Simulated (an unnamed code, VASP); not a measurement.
# Cross-check of SrTiO3 (Tausonite) between VASP and the unnamed code, part 2 of 2

Aim: how closely do two programs agree when they are given the same cell, functional and k mesh? The cell is taken from a series of runs on this material, whose earlier steps may have relaxed, scaled, displaced or heated it; both programs get it as it stands.

VASP 6.6.1 and the unnamed code.

So far: Set-up; VASP: elastic constants, r2SCAN.

## Step 3: unnamed code: elastic constants, r2SCAN

Level of this step: the unnamed code beside VASP: Kohn-Sham DFT, plane waves, r2SCAN (unnamed code).

The unnamed code runs on its default PAW (the set named soft_2) files.

The same cell, functional, mesh and smearing now go to the unnamed code, which takes its cutoff from its data sets.

The input, input.yaml:

```yaml
crystal:
  lattice:
    - [3.9068547134, 0.0, 0.0]
    - [0.0, 3.9068547134, 0.0]
    - [0.0, 0.0, 3.9068547134]
  atoms:
    - { symbol: Sr, position: [0.5, 0.5, 0.5] }
    - { symbol: Ti, position: [0.0, 0.0, 0.0] }
    - { symbol: O, position: [0.5, 0.0, 0.0] }
    - { symbol: O, position: [0.0, 0.5, 0.0] }
    - { symbol: O, position: [0.0, 0.0, 0.5] }
kpoints:
  mp_grid: { grid: [6, 6, 6] }
hamiltonian:
  xc: r2scan
scf:
  occupations: { method: gaussian, width: 0.02 }
output:
  forces: true
  stress: true
  eigenvalues: true
elastic:
  mode: relaxed_ion
  stencil: two_point
```

The run is started by

```sh
> dft run input.yaml --threads 4 --pin off --max-ram 16384MiB --backend cpu --events-out ev --progress --plain --runs-dir out
```

Numbers of over 12 decimals in the logs are rounded to 6 here.

The program printed:

```text
Engine: dft, aarch64-unknown-linux-gnu
Pseudopotentials: kind: paw
Pseudopotential: Sr, paw, valence charge 10, recommended cutoff 500 eV (meta_gga), Sr.paw
Pseudopotential: Ti, paw, valence charge 12, recommended cutoff 500 eV (meta_gga), Ti.paw
Pseudopotential: O, paw, valence charge 6, recommended cutoff 500 eV (meta_gga), O.paw
Functional definition: r2SCAN
  parameter k0 = 0.174
  parameter k1 = 0.065
  parameter a1 = 4.9479
  exchange = r2scan_x(k0 = k0, k1 = k1, a1 = a1)
  correlation = r2scan_c
Crystal: 5 atoms, lattice volume = 59.632 Å³
Basis set: ecut = 500 eV, 1503 PW (Γ), exchange–correlation on 120×120×120 points (64 copies of the dense FFT grid, shifted against one another)
Bands: 25, of which v1, the nominal top of the filled ones, is band 20 counted from 1 (19 counted from 0)
Symmetry: 48 space group operations
Space group: Pm-3m (ITA 221), of the structure as read, at distance tolerance 3.9e-5 Å
k-points: 20 of 216
Non-local potential: Sr, projectors of the file, l = 0: 3, l = 1: 2, l = 2: 2
Non-local potential: Ti, projectors of the file, l = 0: 3, l = 1: 2, l = 2: 3, l = 3: 1
Non-local potential: O, projectors of the file, l = 0: 2, l = 1: 2, l = 2: 1
PAW form: soft (Blöchl's): semilocal exchange-correlation on the pseudo side does not see the compensation charge
PAW frozen core: Sr, regenerated for the run's functional (the file was generated under x = pbe(κ = 0.804, μ = 0.219515), c = pbe(β = 0.066725))
PAW frozen core: Ti, regenerated for the run's functional (the file was generated under x = pbe(κ = 0.804, μ = 0.219515), c = pbe(β = 0.066725))
PAW frozen core: O, regenerated for the run's functional (the file was generated under x = pbe(κ = 0.804, μ = 0.219515), c = pbe(β = 0.066725))
PAW one-centre angular grid: Sr, 302 points (default); XC on 160 Gauss nodes
PAW one-centre angular grid: Ti, 590 points (default); XC on 160 Gauss nodes
PAW one-centre angular grid: O, 302 points (default); XC on 160 Gauss nodes
Initial density: superposition of atomic densities (neutral atoms: chi_scale 0, normalization atom), corrected by the library's trained network
Initial wavefunctions: pseudopotential atomic-orbital guess
Functional: x = r2scan, c = r2scan; τ floored in thin density (d = 2e-4 eV/Å³)
SCF iter   1: F=—  HF=-7774.617695 eV  |F-HF|=—  |Δ(HF+E_count)|=         —  Δρ=2.01e-2  dr2=2.92e-1  dr2_τ=2.51e-1  ethr=1.77e-3  ⟨swp⟩=7.7  Hψ=2712  notcnv=0
preconditioner: auto → Resta (q_TF=auto, 2.553 Å⁻¹)  ε∞=4.9  [insulator: Δε(μ)=2.743 eV  Ē_g=13.365 eV  σ=0.020 eV  W_gap=1.00  n_scr=18 (ndim 8)  ℏωp=26.3 eV  f_vac=0.000  D(μ)=0.00/eV (n_scr^D=0)  ε∞_Penn≈4.9]
SCF iter   2: F=—  HF=-7774.725052 eV  |F-HF|=—  |Δ(HF+E_count)|=   1.07e-1  Δρ=8.93e-3  dr2=2.10e-2  dr2_τ=1.35e-2  ethr=7.29e-4  ⟨swp⟩=3.2  Hψ=1150  notcnv=0  defer=20
SCF iter   3: F=—  HF=-7774.723128 eV  |F-HF|=—  |Δ(HF+E_count)|=   1.92e-3  Δρ=3.47e-3  dr2=3.81e-3  dr2_τ=3.78e-4  ethr=5.25e-5  ⟨swp⟩=2.0  Hψ=805  notcnv=0  defer=20
SCF iter   4: F=—  HF=-7774.723023 eV  |F-HF|=—  |Δ(HF+E_count)|=   1.06e-4  Δρ=1.18e-3  dr2=4.67e-4  dr2_τ=9.06e-5  ethr=9.51e-6  ⟨swp⟩=2.2  Hψ=763  notcnv=0  defer=20
SCF iter   5: F=—  HF=-7774.722971 eV  |F-HF|=—  |Δ(HF+E_count)|=   5.21e-5  Δρ=2.31e-4  dr2=2.20e-5  dr2_τ=2.01e-6  ethr=1.17e-6  ⟨swp⟩=2.5  Hψ=738  notcnv=0  defer=20
SCF iter   6: F=—  HF=-7774.722984 eV  |F-HF|=—  |Δ(HF+E_count)|=   1.31e-5  Δρ=6.12e-5  dr2=2.51e-6  dr2_τ=2.15e-7  ethr=5.50e-8  ⟨swp⟩=2.5  Hψ=842  notcnv=0  defer=20
SCF iter   7: F=—  HF=-7774.722980 eV  |F-HF|=—  |Δ(HF+E_count)|=   3.50e-6  Δρ=1.12e-5  dr2=7.35e-8  dr2_τ=1.04e-8  ethr=6.27e-9  ⟨swp⟩=2.6  Hψ=843  notcnv=0  defer=20
SCF iter   8: F=—  HF=-7774.722980 eV  |F-HF|=—  |Δ(HF+E_count)|=   9.35e-9  Δρ=2.66e-6  dr2=3.89e-9  dr2_τ=1.54e-10  ethr=1.84e-10  ⟨swp⟩=2.5  Hψ=758  notcnv=0  defer=20
SCF iter   9: F=—  HF=-7774.722980 eV  |F-HF|=—  |Δ(HF+E_count)|=  4.65e-10  Δρ=2.84e-7  dr2=3.94e-11  dr2_τ=1.56e-12  ethr=9.73e-12  ⟨swp⟩=2.5  Hψ=783  notcnv=0  defer=20
SCF iter  10: F=—  HF=-7774.722980 eV  |F-HF|=—  |Δ(HF+E_count)|=  1.00e-11  Δρ=2.80e-8  dr2=5.36e-13  dr2_τ=6.44e-14  ethr=9.85e-14 (applied; sched 1.00e-12)  ⟨swp⟩=2.0  Hψ=793  notcnv=0  defer=20
[...]
SCF 1 converged in 11 iterations: F = -7774.722980 eV  dr2 = 2.29e-14
  greatest PAW one-centre occupation: 1.000 electrons in one spin orbital (limit 2), on the Ti atom at site 1 (counted from 0), in its partial waves of l = 1
Initial density: handed on by an earlier stage of this run
Initial wavefunctions: those handed on with the density
[...]
SCF 4 converged in 8 iterations: F = -7774.722725 eV  dr2 = 7.33e-14
Symmetry: 8 space group operations
k-points: 52 of 216
[...]
preconditioner: auto → Resta (q_TF=auto, 2.553 Å⁻¹)  ε∞=5.1  [insulator: Δε(μ)=2.255 eV  Ē_g=12.954 eV  σ=0.020 eV  W_gap=1.00  n_scr=18 (ndim 8)  ℏωp=26.3 eV  f_vac=0.000  D(μ)=0.00/eV (n_scr^D=0)  ε∞_Penn≈5.1]
[...]
SCF iter  10: F=-7774.722880 eV  HF=-7774.722880 eV  |F-HF|=9.09e-13  |Δ(HF+E_count)|=  1.82e-12  Δρ=2.74e-9  dr2=3.86e-15  dr2_τ=6.23e-16  ethr=1.00e-12  ⟨swp⟩=4.1  Hψ=4125  notcnv=0
SCF 5 converged in 10 iterations: F = -7774.722880 eV  dr2 = 3.86e-15
iter 1 solved again at ethr=1.38e-10 eV; its pass at ethr=3.10e-3 eV (dr2=5.52e-8 eV) is discarded
SCF iter   1: F=—  HF=-7774.722868 eV  |F-HF|=—  |Δ(HF+E_count)|=         —  Δρ=7.18e-5  dr2=5.51e-8  dr2_τ=2.36e-9  ethr=1.38e-10  ⟨swp⟩=2.2  Hψ=6402  notcnv=0  defer=52
preconditioner: auto → Resta (q_TF=auto, 2.553 Å⁻¹)  ε∞=5.1  [insulator: Δε(μ)=2.256 eV  Ē_g=12.954 eV  σ=0.020 eV  W_gap=1.00  n_scr=18 (ndim 8)  ℏωp=26.3 eV  f_vac=0.000  D(μ)=0.00/eV (n_scr^D=0)  ε∞_Penn≈5.1]
SCF iter   2: F=—  HF=-7774.722878 eV  |F-HF|=—  |Δ(HF+E_count)|=   9.45e-6  Δρ=3.62e-5  dr2=1.36e-8  dr2_τ=4.72e-7  ethr=1.38e-10  ⟨swp⟩=2.0  Hψ=2103  notcnv=0  defer=52
SCF iter   3: F=—  HF=-7774.722880 eV  |F-HF|=—  |Δ(HF+E_count)|=   1.99e-6  Δρ=1.32e-6  dr2=4.78e-10  dr2_τ=3.48e-10  ethr=3.41e-11  ⟨swp⟩=2.1  Hψ=2196  notcnv=0  defer=52
SCF iter   4: F=—  HF=-7774.722880 eV  |F-HF|=—  |Δ(HF+E_count)|=   1.58e-9  Δρ=4.37e-7  dr2=6.40e-11  dr2_τ=2.09e-11  ethr=1.19e-12  ⟨swp⟩=2.0  Hψ=2000  notcnv=0  defer=52
SCF iter   5: F=—  HF=-7774.722880 eV  |F-HF|=—  |Δ(HF+E_count)|=  7.64e-11  Δρ=1.05e-7  dr2=4.81e-12  dr2_τ=9.76e-13  ethr=1.60e-13 (applied; sched 1.00e-12)  ⟨swp⟩=2.0  Hψ=2019  notcnv=0  defer=52
SCF iter   6: F=—  HF=-7774.722880 eV  |F-HF|=—  |Δ(HF+E_count)|=    0.00e0  Δρ=3.96e-8  dr2=8.28e-13  dr2_τ=9.20e-14  ethr=1.20e-14 (applied; sched 1.00e-12)  ⟨swp⟩=2.0  Hψ=1983  notcnv=0  defer=52
SCF iter   7: F=—  HF=-7774.722880 eV  |F-HF|=—  |Δ(HF+E_count)|=  1.82e-12  Δρ=2.19e-8  dr2=2.56e-13  dr2_τ=3.28e-14  ethr=2.07e-15 (applied; sched 1.00e-12)  ⟨swp⟩=2.0  Hψ=2024  notcnv=0  defer=52
SCF iter   8: F=-7774.722880 eV  HF=-7774.722880 eV  |F-HF|=9.09e-13  |Δ(HF+E_count)|=  9.09e-13  Δρ=8.57e-9  dr2=3.79e-14  dr2_τ=1.39e-15  ethr=1.00e-12  ⟨swp⟩=4.1  Hψ=4060  notcnv=0
SCF 6 converged in 8 iterations: F = -7774.722880 eV  dr2 = 3.79e-14
SCF converged after 2 iterations
Free energy (F): -7774.722980 eV
Harris-Foulkes:  -7774.722980 eV  (|F-HF|=9.09e-13)
Internal energy: -7774.722980 eV  (E = F + TS)
E sigma→0 (E₀):  -7774.722980 eV
Fermi energy:    10.772691 eV
--- Per-component energies (eV) ---
  E_band       = -242.052976
  E_kinetic    = 1051.751994
  E_local      = -2383.632539  (includes V_loc(G=0)·N_el)
  E_nonlocal   = 344.406918
  E_hartree    = 834.125863
  E_xc         = -481.618031
  E_vxc        = -634.328256  (∫ρ·V_xc dr)
  E_paw        = -4249.335707  (= ΣΔE_a)
  E_vpaw       = -327.608497  (= ΣTr[D̂ρ^β])
  E_aug_tail   = 0.003482  (compensation charges beyond the density's cutoff)
  E_vtau       = 39.102195  (kinetic-family band-sum trace: ∫τ·v_τ [+ j·A + Jᵃ·Aᵃ] dr)
  E_ewald      = -2889.929644
  E_core_change = -0.495316  (= ΣΔE_core)
  E_smearing   = -0.000000  (= −TS)
  E_closure    = 0.000000  (closes the sum)
  Σ components = -7774.722980   (vs F -7774.722980, Δ=0.00e0)
--- Forces (eV/Å), atoms counted from 1 ---
  atom   1  Sr     0.00000000    -0.00000000     0.00000000
  atom   2  Ti    -0.00000000     0.00000000     0.00000000
  atom   3  O      0.00000000    -0.00000000    -0.00000000
  atom   4  O      0.00000000     0.00000000    -0.00000000
  atom   5  O      0.00000000     0.00000000    -0.00000000
  max |Σ_I F_I| component: 3.30e-29 eV/Å
--- Stress (GPa, compression-positive) ---
        0.014537       0.000000      -0.000000
        0.000000       0.014537       0.000000
        0.000000       0.000000       0.014537
  P = ⅓ Tr σ = 0.0145 GPa (0.145 kbar)
--- Band table (eV; the first three rows and the last of 20) ---
  k-point 0: bands = [... 16 lower, 8.4308, 9.2758, 9.2758, 9.2758, 11.9030, 11.9030, 11.9030, 14.2805, ... 1 higher]
  k-point 1: bands = [... 16 lower, 8.2137, 8.5237, 9.1281, 9.1281, 11.9405, 12.4521, 12.4521, 14.2854, ... 1 higher]
  k-point 2: bands = [... 16 lower, 7.5553, 7.8296, 8.9554, 8.9554, 12.0178, 13.3713, 13.3713, 14.2919, ... 1 higher]
  k-point 19: bands = [... 16 lower, 5.8674, 9.6424, 9.6424, 9.6424, 14.4900, 14.4900, 14.4900, 17.3263, ... 1 higher]
--- Elastic constants: 2 strain directions × 2 members + reference (group order 48) ---
  dense FFT box of the reference and of every strained cell: 30×30×30
  strains applied: 11, 23; error gains: componentwise 1.00 (the most a stress slope's error grows in a printed constant), spectral 1.73 (1 for all six strains in a standard setting)
  C = ∂σ_k/∂η_j (tension-positive GPa; Voigt order 11 22 33 23 13 12):
       352.657    107.874    107.874     -0.000     -0.000     -0.000
       107.874    352.657    107.874     -0.000     -0.000     -0.000
       107.874    107.874    352.657     -0.000     -0.000     -0.000
        -0.000     -0.000     -0.000    122.282      0.000      0.000
         0.000      0.000     -0.000     -0.000    122.282      0.000
         0.000     -0.000      0.000      0.000      0.000    122.282
  reference stress σ⁰ (GPa):     -0.015     -0.015     -0.015     -0.000     -0.000      0.000
  C* (energy form; C + prestress term) asymmetry max|C*_kj − C*_jk| = 7.105e-14 GPa — a small one proves nothing (zero by symmetry where the batch's group is 432, −43m or m−3m); a large one is finite-difference/SCF noise where every solve meets its electron count
  moduli (Voigt/Reuss/Hill, GPa): K = 189.47/189.47/189.47   G = 122.33/122.33/122.33   E = 301.99   ν = 0.234
  mechanically stable: yes (min eigenvalue of sym C = 122.28 GPa)
  strain η (Voigt 11):  stress-route row diagonal C_11 = 352.66 GPa, energy-path curvature d²(F+E_count+ΔE)/dδ²/Ω₀ = 352.73 GPa
         δ    σ_11 (GPa)             F (eV)   n_scf  n_hpsi   n_pw
    -2.000e-3      -0.7275       -7774.7226926      11   23818   1532   relax 0 steps, max|allowed force component| 1.12e-29 eV/Å
     2.000e-3       0.6832       -7774.7227254       8   19479   1536   relax 0 steps, max|allowed force component| 7.82e-30 eV/Å
  strain η (Voigt 23):  stress-route row diagonal C_44 = 122.28 GPa, energy-path curvature d²(F+E_count+ΔE)/dδ²/Ω₀ = 122.25 GPa
         δ    σ_23 (GPa)             F (eV)   n_scf  n_hpsi   n_pw
    -2.000e-3      -0.2446       -7774.7228798      10   28778   1532   relax 0 steps, max|allowed force component| 3.10e-29 eV/Å
     2.000e-3       0.2446       -7774.7228798       8   23741   1532   relax 0 steps, max|allowed force component| 3.08e-29 eV/Å
```

The job ended after 12 s (4 threads of Arm Neoverse V2, shared host; peak memory 0.54 GiB).

## Step 4: Comparison

Known differences besides the potentials themselves: VASP keeps PBE cores, the unnamed code makes them for the functional; the cutoff is 500 eV in the unnamed code and 660 eV in VASP; in our runs with r2SCAN, forces from VASP's data set Ti_sv part from the unnamed code's all-electron ones, so neither program is the reference here; VASP takes each elastic constant from one size of strain, the unnamed code from those that its log lists. Total energies have different zeros and are not compared.

Compared:

| quantity | unnamed code | VASP | difference |
| --- | --- | --- | --- |
| C11 (GPa) | 352.7 | 359.3 | -1.85 % |
| C22 (GPa) | 352.7 | 359.3 | -1.85 % |
| C33 (GPa) | 352.7 | 359.3 | -1.85 % |
| C12 (GPa) | 107.9 | 108.5 | -0.53 % |
| C13 (GPa) | 107.9 | 108.5 | -0.53 % |
| C23 (GPa) | 107.9 | 108.5 | -0.53 % |
| C44 (GPa) | 122.3 | 123.0 | -0.62 % |
| C55 (GPa) | 122.3 | 123.0 | -0.62 % |
| C66 (GPa) | 122.3 | 123.0 | -0.62 % |

## Step 5: What came out

| Item | Value |
| --- | --- |
| difference in C11 (elastic constants, r2SCAN) | -1.8 % |

The difference in C11 is -1.8 % (elastic constants, r2SCAN), within the 5 % picked in this series as the mark of a large difference. How closely two codes agree says nothing of how well the functional describes the real material.

[Lines on the potential files, build, host, timing and source positions are cut from VASP's logs without a mark.]

[Logs are printed without paths, hosts, clocks, repeated set-up lines and the standing remarks that a program may print on its own settings, such as how far it seeks lower states.]

[Hosts, paths, dates, database ids (printed as entryN), source tags and the programs' standing remarks are cut or masked in the printed files.]

[VASP runs that did not converge can be left out without a line of their own.]
